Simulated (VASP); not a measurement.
# SrMg3 (P1) in VASP: single point with PBEsol

Aim: the single point of SrMg3 with PBEsol.

Program: VASP 6.6.1. These are calculated values, not measurements. Logs are shortened: lines on timing, memory, paths and dates and some standing lists are left out, and cuts for length are marked.

**1. The cell of the first run**

The typed cell holds 8 atoms: a = 7.137 Å, b = 3.569 Å, c = 10.942 Å, α = 90.00°, β = 90.00°, γ = 120.00°.

**2. Single point, PBEsol**

Input file INCAR:

```
SYSTEM = SrMg3
PREC = Accurate
ENCUT = 520
EDIFF = 1E-6
ISMEAR = 1
SIGMA = 0.15
LREAL = .FALSE.
LASPH = .TRUE.
NELM = 120
ALGO = Normal
ISIF = 2
LWAVE = .FALSE.
LCHARG = .FALSE.
GGA = PS
NBANDS = 26
GGA_COMPAT = .FALSE.
```

Input file KPOINTS:

```
regular mesh
0
G
  2 2 1
  0 0 0
```

Input file POSCAR:

```
SrMg3
1.0
    7.1373640000      0.0000000000      0.0000000000
   -1.7843410000      3.0905690000      0.0000000000
    0.0000000000      0.0000000000     10.9423930000
Sr Mg
2 6
Direct
    0.3320658378      0.3176330960      0.4954035191
    0.8277279189      0.3494715698      0.5005687513
    0.3545391029      0.3867459358     -0.0016790660
   -0.0035183737      0.0127358425      0.2288044306
    0.0060799795     -0.0068831985      0.7878216401
    0.8486164955      0.2842751610     -0.0006926273
    0.5006599904     -0.0229711746      0.2152467929
    0.4850665348      0.0111853189      0.7850189625
```

Potentials or basis: VASP PAW PBE potentials, release 64 (Sr_sv, Mg).

The run is started by

```console
$ cat potpaw_PBE.64/Sr_sv/POTCAR potpaw_PBE.64/Mg/POTCAR > POTCAR
$ mpirun -np 1 vasp_std > vasp.out
```

OUTCAR:

```text
SYSTEM = SrMg3
   PREC = Accurate
   ENCUT = 520
   EDIFF = 1E-6
   ISMEAR = 1
   LREAL = .FALSE.
   LASPH = .TRUE.
   NELM = 120
   ISIF = 2
   GGA = PS

 ion  position               nearest neighbor table
   1  0.332  0.318  0.495-   2 3.48   2 3.53   4 3.58   2 3.61   2 3.66   7 3.68   8 3.69   7 3.71
                             5 3.78   8 3.83
   2  0.828  0.349  0.501-   1 3.48   1 3.53   4 3.61   1 3.61   4 3.63   1 3.66   5 3.72   7 3.72
                             8 3.76   5 3.84
   3  0.355  0.387  0.998-   7 2.99   8 3.03   8 3.06   5 3.16   7 3.22   4 3.36   6 3.38   6 3.44

   4  0.996  0.013  0.229-   6 3.06   3 3.36   6 3.38   7 3.48   7 3.53   1 3.58   2 3.61   7 3.62
                             2 3.63
   5  0.006  0.993  0.788-   6 2.98   3 3.16   6 3.19   8 3.39   8 3.53   8 3.62   2 3.72   1 3.78
                             2 3.84
   6  0.849  0.284  0.999-   5 2.98   4 3.06   5 3.19   7 3.20   8 3.26   3 3.38   4 3.38   3 3.44

   7  0.501  0.977  0.215-   3 2.99   6 3.20   3 3.22   4 3.48   4 3.53   4 3.62   1 3.68   1 3.71
                             2 3.72
   8  0.485  0.011  0.785-   3 3.03   3 3.06   6 3.26   5 3.39   5 3.53   5 3.62   1 3.69   2 3.76
                             1 3.83

  Warning from LATTYP: Monoclinic adjustment (A1->A3, A2->A1, A3->A2)!
  LATTYP: Found a simple orthorhombic cell.
 ALAT       =     3.5686817661
 B/A-ratio  =     1.7320508832
 C/A-ratio  =     3.0662282930

  Lattice vectors:

 A1 = (   1.7843410000,  -3.0905690000,   0.0000000000)
 A2 = (   5.3530230000,   3.0905690000,   0.0000000000)
 A3 = (   0.0000000000,   0.0000000000,  10.9423930000)

Analysis of symmetry for initial positions (statically):
=====================================================================
 Subroutine PRICEL returns:
 Original cell was already a primitive cell.

 Routine SETGRP: Setting up the symmetry group for a
 simple orthorhombic supercell.

 Subroutine GETGRP returns: Found  1 space group operations
 (whereof  1 operations were pure point group operations)
 out of a pool of  8 trial point group operations.

The static configuration has the point symmetry C_1 .

Analysis of symmetry for dynamics (positions and initial velocities):
=====================================================================
 Subroutine PRICEL returns:
 Original cell was already a primitive cell.

 Routine SETGRP: Setting up the symmetry group for a
 simple orthorhombic supercell.

 Subroutine GETGRP returns: Found  1 space group operations
 (whereof  1 operations were pure point group operations)
 out of a pool of  8 trial point group operations.

The dynamic configuration has the point symmetry C_1 .

 Subroutine INISYM returns: Found  1 space group operations
 (whereof  1 operations are pure point group operations),
 and found     1 'primitive' translations

----------------------------------------------------------------------------------------

                                     Primitive cell

  volume of cell :     241.3730

  direct lattice vectors                    reciprocal lattice vectors
     7.137364000  0.000000000  0.000000000     0.140107748  0.080891253  0.000000000
    -1.784341000  3.090569000  0.000000000     0.000000000  0.323565013  0.000000000
     0.000000000  0.000000000 10.942393000     0.000000000  0.000000000  0.091387688

  length of vectors
     7.137364000  3.568681766 10.942393000     0.161782496  0.323565013  0.091387688

  position of ions in fractional coordinates (direct lattice)
     0.332065838  0.317633096  0.495403519
     0.827727919  0.349471570  0.500568751
     0.354539103  0.386745936  0.998320934
     0.996481626  0.012735842  0.228804431
     0.006079980  0.993116802  0.787821640
     0.848616495  0.284275161  0.999307373
     0.500659990  0.977028825  0.215246793
     0.485066535  0.011185319  0.785018962

  ion indices of the primitive-cell ions
   primitive index   ion index
                 1           1
                 2           2
                 3           3
                 4           4
                 5           5
                 6           6
                 7           7
                 8           8

----------------------------------------------------------------------------------------

 KPOINTS: regular mesh

Automatic generation of k-mesh.
 Grid dimensions read from file:
 generate k-points for:    2    2    1

 Generating k-lattice:

  Cartesian coordinates                     Fractional coordinates (reciprocal lattice)
     0.070053874  0.040445627  0.000000000     0.500000000  0.000000000  0.000000000
     0.000000000  0.161782507  0.000000000     0.000000000  0.500000000  0.000000000
     0.000000000  0.000000000  0.091387688     0.000000000  0.000000000  1.000000000

  Length of vectors
     0.080891248  0.161782507  0.091387688

  Shift w.r.t. Gamma in fractional coordinates (k-lattice)
     0.000000000  0.000000000  0.000000000

 Subroutine IBZKPT returns following result:
 ===========================================

 Found      4 irreducible k-points:

 Following reciprocal coordinates:
            Coordinates               Weight
  0.000000  0.000000  0.000000      1.000000
  0.500000  0.000000  0.000000      1.000000
  0.000000  0.500000  0.000000      1.000000
  0.500000  0.500000  0.000000      1.000000
   k-points           NKPTS =      4   k-points in BZ     NKDIM =      4   number of bands    NBANDS=     26
   number of dos      NEDOS =    301   number of ions     NIONS =      8
   total plane-waves  NPLWV = 127008
   dimension x,y,z NGX =    54 NGY =   28 NGZ =   84
   dimension x,y,z NGXF=   108 NGYF=   56 NGZF=  168
   ions per type =               2   6
   NGX,Y,Z   is equivalent  to a cutoff of  12.58, 13.04, 12.76 a.u.
   NGXF,Y,Z  is equivalent  to a cutoff of  25.16, 26.09, 25.52 a.u.
 SYSTEM =  SrMg3
   PREC   = accura    normal or accurate (medium, high low for compatibility)
   ISTART =      0    job   : 0-new  1-cont  2-samecut
   ICHARG =      2    charge: 1-file 2-atom 10-const
   ISPIN  =      1    spin polarized calculation?
   LNONCOLLINEAR =      F non collinear calculations
   LSORBIT =      F    spin-orbit coupling
   LASPH  =      T    aspherical Exc in radial PAW
   ENCUT  =  520.0 eV  38.22 Ry    6.18 a.u.  13.27  6.64 20.35*2*pi/ulx,y,z
   NELM   =    120;   NELMIN=  2; NELMDL= -5     # of ELM steps
   EDIFF  = 0.1E-05   stopping-criterion for ELM
   LREAL  =      F    real-space projection
   EDIFFG = 0.1E-04   stopping-criterion for IOM
   NSW    =      0    number of steps for IOM
   IBRION =     -1    ionic relax: 0-MD 1-quasi-New 2-CG
   NFREE  =      0    steps in history (QN), initial steepest desc. (CG)
   ISIF   =      2    stress and relaxation
   ISYM   =      2    0-nonsym 1-usesym 2-fastsym
   POTIM  = 0.5000    time-step for ionic-motion
   TEBEG  =    0.0;   TEEND  =   0.0 temperature during run
   PSTRESS=    0.0 pullay stress
   NELECT =      32.0000    total number of electrons
   NUPDOWN=      -1.0000    fix difference up-down
   EMIN   =  10.00;   EMAX   =-10.00  energy-range for DOS
   EFERMI =   0.00;   METHOD = LEGACY
   ISMEAR =     1;   SIGMA  =   0.15  broadening in eV -4-tet -1-fermi 0-gaus
   EFERMI_NEDOS =   21; number of points for ismear=-14 and -15
   IALGO  =     38    algorithm
   IMIX   =      4    mixing-type and parameters
     AMIX     =   0.40;   BMIX     =  1.00
     AMIX_MAG =   1.60;   BMIX_MAG =  1.00
  volume/ion in A,a.u.               =      30.17       203.61
  Fermi-wavevector in a.u.,A,eV,Ry     =   0.834761  1.577469  9.480884  0.696825
  Thomas-Fermi vector in A             =   1.948206
   LORBIT       =      0    0 simple, 1 ext, 2 COOP (PROOUT), +10 PAW based schemes
   GGA     = PS    functional components
   LHFCALC =     F    Hartree Fock is set to
   AEXX    =    0.0000 exact exchange contribution
   IVDW    =     0    specifies the selected vdW correction
   LEPSILON=     F    determine dielectric tensor
   LRPA    =     F    only Hartree local field effects (RPA)
 non-spin polarized calculation
 Methfessel and Paxton  Order N= 1 SIGMA  =   0.15
  energy-cutoff  :      520.00
  volume of cell :      241.37
 maximum number of plane-waves:      6551
 NGX is ok and might be reduce to    54
   NGX = 27   NGY = 13   NGZ = 41

 number of electron      32.0000000 magnetization

 Free energy of the ion-electron system (eV)
  ---------------------------------------------------
  ext. energy  EPLUGINS =         0.00000000
  ---------------------------------------------------
  free energy    TOTEN  =       -13.13444972 eV

  energy without entropy =      -13.14388800  energy(sigma->0) =      -13.13759581

 E-fermi :   1.8918     XC(G=0):  -8.1819

 val. band max:        1.6441440202   @ k =   0.0000   0.0000   0.0000
 cond. band min:       2.0086293435   @ k =   0.5000   0.0000   0.0000
 fundamental gap:      0.3644853234
 Fermi energy:         1.8918114048

 k-point     1 :       0.0000    0.0000    0.0000
  band No.  band energies     occupation
      1     -33.8168      2.00000
      2     -33.7192      2.00000
      3     -16.3370      2.00000
      4     -15.8776      2.00000
      5     -15.7305      2.00000
      6     -15.6543      2.00000
[... 18 lines left out ...]
     25       5.4149      0.00000
     26       6.2233      0.00000

 k-point     2 :       0.5000    0.0000    0.0000
  band No.  band energies     occupation
      1     -33.7724      2.00000
      2     -33.7643      2.00000
      3     -15.9594      2.00000
      4     -15.9169      2.00000
      5     -15.8083      2.00000
      6     -15.7998      2.00000
[... 18 lines left out ...]
     25       5.6905      0.00000
     26       5.7095      0.00000

 k-point     3 :       0.0000    0.5000    0.0000
  band No.  band energies     occupation
      1     -33.7218      2.00000
      2     -33.7187      2.00000
      3     -16.3099      2.00000
      4     -16.3031      2.00000
      5     -15.7324      2.00000
      6     -15.7302      2.00000
[... 18 lines left out ...]
     25       5.3205      0.00000
     26       5.4250      0.00000

 k-point     4 :       0.5000    0.5000    0.0000
  band No.  band energies     occupation
      1     -33.7303      2.00000
      2     -33.7102      2.00000
      3     -16.1530      2.00000
      4     -16.1397      2.00000
      5     -15.9386      2.00000
      6     -15.7812      2.00000
[... 18 lines left out ...]
     25       4.1175     -0.00000
     26       4.2087     -0.00000

------------------------ aborting loop because EDIFF is reached ----------------------------------------

  FORCE on cell =-STRESS in cart. coord.  units (eV):
  Direction    XX          YY          ZZ          XY          YZ          ZX
  --------------------------------------------------------------------------------------
  -------------------------------------------------------------------------------------
  Total       -3.8873157      1.1681990     -3.3322124     -4.6386839      0.1446895     -0.0958606
  in kB      -25.8030950      7.7542324    -22.1184482    -30.7905017      0.9604153     -0.6363000
  external PRESSURE =     -13.3891036 kB  Pullay stress =       0.0000000 kB

 VOLUME and BASIS-vectors are now :
 -----------------------------------------------------------------------------
  energy-cutoff  :      520.00
  volume of cell :      241.37
      direct lattice vectors                 reciprocal lattice vectors
     7.137364000  0.000000000  0.000000000     0.140107748  0.080891253  0.000000000
    -1.784341000  3.090569000  0.000000000     0.000000000  0.323565013  0.000000000
     0.000000000  0.000000000 10.942393000     0.000000000  0.000000000  0.091387688

 POSITION                                       TOTAL-FORCE (eV/Angst)
 -----------------------------------------------------------------------------------
      1.80331      0.98167      5.42090        -0.182030      0.190225      0.112505
      5.28422      1.08007      5.47742         0.253438     -0.181644      0.101015
      1.84039      1.19527     10.92402        -0.041631     -0.295431      0.162324
      7.08953      0.03936      2.50367         0.102203     -0.114831     -0.112908
     -1.72866      3.06930      8.62065         0.065700     -0.062682     -0.359335
      5.54964      0.87857     10.93481        -0.288293      0.237308      0.141295
      1.83004      3.01957      2.35531        -0.032405      0.190535      0.238753
      3.44214      0.03457      8.58999         0.123018      0.036520     -0.283648
 -----------------------------------------------------------------------------------
    total drift:                                0.000028      0.000059      0.000149

  FREE ENERGIE OF THE ION-ELECTRON SYSTEM (eV)
  ---------------------------------------------------
  free  energy   TOTEN  =       -13.1344497210 eV

  energy  without entropy=      -13.1438879966  energy(sigma->0) =      -13.13759581
```

Wall time 21 s (1 thread of Intel Xeon 6975P-C (Granite Rapids), shared host); peak memory 0.34 GiB.

Results:

```yaml
Free_energy: -13.1344 eV
Pressure: -1.3 GPa
Largest_force: 0.399 eV/Å
Band_gap_on_the_k_mesh: zero (bands 16 and 17 overlap by 1.16 eV)
```

Forces in eV/Å, atoms in the order of the input:
```
Sr  -0.182  0.190  0.113
Sr   0.253 -0.182  0.101
Mg  -0.042 -0.295  0.162
Mg   0.102 -0.115 -0.113
Mg   0.066 -0.063 -0.359
Mg  -0.288  0.237  0.141
Mg  -0.032  0.191  0.239
Mg   0.123  0.037 -0.284
```

Levels at points of the mesh, in eV from the Fermi level:
```
           k point  band 12  band 13  band 14  band 15  band 16  band 17  band 18  band 19  band 20  band 21
(0.00, 0.00, 0.00)    -2.16    -1.77    -1.11    -0.75    -0.62    -0.49    -0.25     0.70     1.37     1.48
(0.50, 0.00, 0.00)    -3.37    -2.41    -2.39     0.12     0.17     0.38     0.40     1.76     1.87     2.89
(0.00, 0.50, 0.00)    -1.75    -1.11    -1.09    -0.68    -0.59    -0.53    -0.47     0.69     0.73     1.35
(0.50, 0.50, 0.00)    -1.57    -0.49    -0.47     0.39     0.63     0.66     0.77     0.79     0.97     1.13
```

Caveat: the k points lie up to 0.88 Å⁻¹ apart, too coarse for converged energies and pressures of a metal; the PAW data sets were made with another functional, which shifts forces and pressure a little.
